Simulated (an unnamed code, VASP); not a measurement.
# AlRu: VASP beside the unnamed code, part 2 of 2

Wanted: the spread between two codes on one cell, functional and k mesh. The cell is taken from a series of runs on this material, whose earlier steps may have relaxed, scaled, displaced or heated it; both programs get it as it stands.

VASP 6.6.1 and the unnamed code.

So far: The starting structure; VASP: zone-centre phonons, PBEsol.

## (3) the unnamed code: zone-centre phonons, PBEsol

Level of this step: the unnamed code beside VASP: Kohn-Sham DFT, plane waves, PBEsol (unnamed code).

The unnamed code runs on its PAW soft_1 files.

The same cell, functional, mesh and smearing now go to the unnamed code, which takes its cutoff from its data sets.

input.yaml

```yaml
crystal:
  lattice:
    - [2.9164863188, 0.0, 0.0]
    - [0.0, 2.9164863188, 0.0]
    - [0.0, 0.0, 3.0366724801]
  atoms:
    - { symbol: Al, position: [0.0, 0.0, 0.0] }
    - { symbol: Ru, position: [0.5, 0.5, 0.5] }
kpoints:
  mp_grid: { grid: [16, 16, 16] }
hamiltonian:
  xc: pbesol
  pseudopotentials: { kind: paw, paw: { folder: soft_1 }, xc_functional: pbe }
scf:
  occupations: { method: methfessel_paxton, width: 0.2 }
output:
  eigenvalues: true
phonons:
  method: dfpt
```

Launch:

```bash
> dft run input.yaml --threads 4 --pin off --max-ram 10240MiB --backend cpu --events-out ev --progress --plain --runs-dir out
```

Numbers of over 12 decimals in the logs are rounded to 6 here.

What it wrote:

```text
zone centre: on kpoints.mp_grid the ground state, and the responses unless they are solved on pairs of k-points, stand on 729 of the mesh's 4096 k-points, reduced under 8 symmetry operations, with k and −k counted as one. Each operation leaves every solved displacement unchanged or reverses it
Engine: dft, aarch64-unknown-linux-gnu
Pseudopotentials: kind: paw
Pseudopotential: Al, paw, valence charge 3, recommended cutoff 420 eV (normal), soft_1/Al.paw
Pseudopotential: Ru, paw, valence charge 16, recommended cutoff 420 eV (normal), soft_1/Ru.paw
Functional definition: PBEsol
  exchange = pbesol_x
  correlation = pbesol_c
Crystal: 2 atoms, lattice volume = 25.830 Å³
Basis set: ecut = 420 eV, 487 PW (Γ), exchange–correlation on 40×40×48 points (8 copies of the dense FFT grid, shifted against one another)
Bands: 14, of which v1, the nominal top of the filled ones, is band 10 counted from 1 (9 counted from 0)
Symmetry: 16 space group operations
k-points: 729 of 4096 (irreducible under 8 space group operations)
Non-local potential: Al, projectors of the file, l = 0: 2, l = 1: 2, l = 2: 1
Non-local potential: Ru, projectors of the file, l = 0: 3, l = 1: 2, l = 2: 2, l = 3: 1
PAW form: soft (Blöchl's): semilocal exchange-correlation on the pseudo side does not see the compensation charge
PAW frozen core: Al, regenerated for the run's functional, and the local potential with it (the file was generated under x = pbe(κ = 0.804, μ = 0.219515), c = pbe(β = 0.066725))
PAW frozen core: Ru, regenerated for the run's functional, and the local potential with it (the file was generated under x = pbe(κ = 0.804, μ = 0.219515), c = pbe(β = 0.066725))
PAW one-centre angular grid: Al, 110 points (default); XC on 64 Gauss nodes
PAW one-centre angular grid: Ru, 590 points (default); XC on 64 Gauss nodes
Initial density: superposition of atomic densities (chi_scale 0.1, normalization cell, long waves kept (reshape's long-wave potential 0.00 eV rms))
Initial wavefunctions: pseudopotential atomic-orbital guess
Functional: x = pbesol(κ = 0.804, μ = 0.123457), c = pbesol(β = 0.046)
SCF iter   1: F=—  HF=-6343.356804 eV  |F-HF|=—  |Δ(HF+E_count)|=         —  Δρ=1.18e-1  dr2=4.19e0  ethr=3.10e-3  ⟨swp⟩=4.9  Hψ=49058  notcnv=0
preconditioner: auto → none  [metal: Δε(μ)=0.001 eV  Ē_g=9.058 eV  σ=0.200 eV  W_gap=0.00  n_scr=6 (ndim 8)  ℏωp=24.2 eV  f_vac=0.000  D(μ)=1.38/eV (n_scr^D=18)  sad-step TF]
SCF iter   2: F=—  HF=-6342.693728 eV  |F-HF|=—  |Δ(HF+E_count)|=   6.63e-1  S|Δr|=    0.00e0  Δρ=6.99e-2  dr2=1.55e0  ethr=3.10e-3  ⟨swp⟩=2.9  Hψ=23821  notcnv=0  defer=57
SCF iter   3: F=—  HF=-6342.326416 eV  |F-HF|=—  |Δ(HF+E_count)|=   3.67e-1  S|Δr|=    0.00e0  Δρ=3.88e-3  dr2=3.74e-3  ethr=3.10e-3  ⟨swp⟩=2.1  Hψ=17105  notcnv=0  defer=57
SCF iter   4: F=—  HF=-6342.326137 eV  |F-HF|=—  |Δ(HF+E_count)|=   2.79e-4  S|Δr|=    0.00e0  Δρ=4.51e-4  dr2=1.44e-5  ethr=1.97e-5  ⟨swp⟩=1.2  Hψ=16469  notcnv=0  defer=57
SCF iter   5: F=—  HF=-6342.326150 eV  |F-HF|=—  |Δ(HF+E_count)|=   1.27e-5  S|Δr|=    0.00e0  Δρ=1.38e-4  dr2=4.07e-6  ethr=7.57e-8  ⟨swp⟩=2.1  Hψ=16922  notcnv=0  defer=57
SCF iter   6: F=—  HF=-6342.326148 eV  |F-HF|=—  |Δ(HF+E_count)|=   1.65e-6  S|Δr|=    0.00e0  Δρ=3.11e-5  dr2=1.21e-7  ethr=2.14e-8  ⟨swp⟩=2.6  Hψ=16363  notcnv=0  defer=57
SCF iter   7: F=—  HF=-6342.326146 eV  |F-HF|=—  |Δ(HF+E_count)|=   2.55e-6  S|Δr|=    0.00e0  Δρ=4.84e-6  dr2=3.86e-9  ethr=6.38e-10  ⟨swp⟩=2.9  Hψ=17744  notcnv=0  defer=57
SCF iter   8: F=-6342.326146 eV  HF=-6342.326146 eV  |F-HF|=1.82e-12  |Δ(HF+E_count)|=   1.17e-9  S|Δr|=    0.00e0  Δρ=3.08e-7  dr2=4.82e-12  ethr=1.00e-12  ⟨swp⟩=4.8  Hψ=50784  notcnv=0
the search or the solves at the SCF's close seem to have found levels that the self-consistency loop had missed (the run counts 1). By its estimate they hold under 1e-12 electrons; where the run keeps them, the occupations were computed again with them
SCF 1 converged in 8 iterations: F = -6342.326146 eV  dr2 = 4.82e-12
  greatest PAW one-centre occupation: 1.000 electrons in one spin orbital (limit 2), on the Ru atom at site 1 (counted from 0), in its partial waves of l = 0
DFPT response loops at Γ: preconditioner auto → Kerker (q_TF=auto, 2.592 Å⁻¹) (partly filled bands, converged f_vac=0.000); β = 1.00, the filter's whole step (`scf.mixing.beta` (0.50) is not read by the response loops under this deck's `scf.mixing.preconditioner`; to damp them name `kerker` or `kerker_dos`, under which they read `scf.mixing.beta`, and type it under 1.00, their step now; both keys bind the ground state too); Broyden in place of MSR1
SCF converged after 8 iterations
Stability not checked: this state was not tested for a lower state beside it, because cold or Methfessel-Paxton smearing, or corrected tetrahedra, fill the levels in a way that the test cannot read (fill_not_monotonic; see scf.lower_state_search)
Free energy (F): -6342.326146 eV
Harris-Foulkes:  -6342.326146 eV  (|F-HF|=1.82e-12)
Internal energy: -6342.324790 eV  (E = F + TS)
E sigma→0 (E₀):  -6342.325807 eV
Entropy (-TS):   -0.001356 eV (-0.678 meV/atom)
Fermi energy:    16.610876 eV
--- Per-component energies (eV) ---
  E_band       = -111.703837
  E_kinetic    = 489.930728
  E_local      = -1779.511335  (includes V_loc(G=0)·N_el)
  E_nonlocal   = 427.696542
  E_hartree    = 645.199470
  E_xc         = -208.972446
  E_vxc        = -247.069924  (∫ρ·V_xc dr)
  E_paw        = -3898.766674  (= ΣΔE_a)
  E_vpaw       = -293.149432  (= ΣTr[D̂ρ^β])
  E_aug_tail   = 0.000658  (compensation charges beyond the density's cutoff)
  E_ewald      = -2018.174167
  E_core_change = 0.272436  (= ΣΔE_core)
  E_smearing   = -0.001356  (= −TS)
  E_closure    = 0.000000  (closes the sum)
  Σ components = -6342.326146   (vs F -6342.326146, Δ=0.00e0)
--- Band table (eV; the first three rows and the last of 729) ---
  k-point 0: bands = [... 6 lower, 12.8032, 16.7144, 16.7144, 16.9730, 22.0106, 23.2528, 23.2528, 27.6512]
  k-point 1: bands = [... 6 lower, 12.8275, 16.6310, 16.6310, 16.9809, 21.6948, 23.3972, 23.3972, 27.4632]
  k-point 2: bands = [... 6 lower, 12.8979, 16.4082, 16.4082, 17.0038, 20.9530, 23.8025, 23.8025, 26.9672]
  k-point 728: bands = [... 6 lower, 11.7851, 18.1483, 18.4712, 19.4191, 20.5986, 20.8675, 20.8675, 25.2895]
--- Phonons (Γ-DFPT): 4 representative perturbations + reference, on 729 of 4096 k-points (Σ response iterations 12) ---
  k mesh reduced under 8 symmetry operations, with k and −k counted as one. Each operation leaves every solved displacement unchanged or reverses it
  ASR residual: 7.122e-5 → 0.000e0 eV/Å²; symmetrization residual: 2.724e-6 eV/Å²
  ASR residual per site (eV/Å²): 7.12e-5 1.50e-5
  Γ frequencies (cm⁻¹): 0.00 0.00 0.00 329.93 329.93 340.07
  non-analytic LO–TO correction: not included (Born effective charges unavailable; polar crystals: no LO–TO splitting at Γ)
```

Wall time 25 s (4 threads of Arm Neoverse V1, shared host); peak memory 0.95 GiB.

Reading the cycles: dr2 is the Hartree energy of the density residual (eV), the measure of convergence; HF is the Harris–Foulkes estimate of the energy, which meets the free energy F at convergence.

## (4) Comparison

Known differences besides the potentials themselves: the data sets hold 19 valence electrons in the unnamed code (on its PAW soft_1 files) and 17 in VASP; the cutoff is 420 eV in the unnamed code and 500 eV in VASP; the unnamed code makes its cores anew for this functional, VASP keeps those of its PBE data sets. Total energies have different zeros and are not compared.

The two programs side by side:

```tsv
quantity	unnamed code	VASP	difference
optical mode 1 to 2 (cm⁻¹)	329.9	331.6	-0.51 %
optical mode 3 (cm⁻¹)	340.1	342.0	-0.56 %
```

Modes are paired by rising frequency, not by their patterns, so a pair may set unlike modes beside each other; they are those without the splitting of longitudinal modes.

## (5) Outcome

```json
{"r.m.s. difference of the optical zone-centre modes, each program's sorted by frequency (zone-centre phonons, PBEsol)": "1.8 cm⁻¹", "difference in optical mode 3 (zone-centre phonons, PBEsol)": "-0.6 %"}
```

What this shows: The r.m.s. difference of the optical zone-centre modes, each program's sorted by frequency is 1.8 cm⁻¹ (zone-centre phonons, PBEsol). The data sets hold unlike numbers of valence electrons (19 in the unnamed code and 17 in VASP), so part of the differences may come from the potentials. Among the rows given in per cent, the largest difference of the zone-centre phonons, PBEsol pair is in optical mode 3, -0.6 %. Such differences can come from data sets, numerical settings and the points named under the comparisons, not from the functional's error against experiment.

[Lines on the potential files, build, host, timing and source positions are cut from VASP's logs without a mark.]

[Logs are printed without paths, hosts, clocks, repeated set-up lines and the standing remarks that a program may print on its own settings, such as how far it seeks lower states.]

[Hosts, paths, dates, database ids (printed as entryN), source tags and the programs' standing remarks are cut or masked in the printed files.]

[VASP runs that did not converge can be left out without a line of their own.]
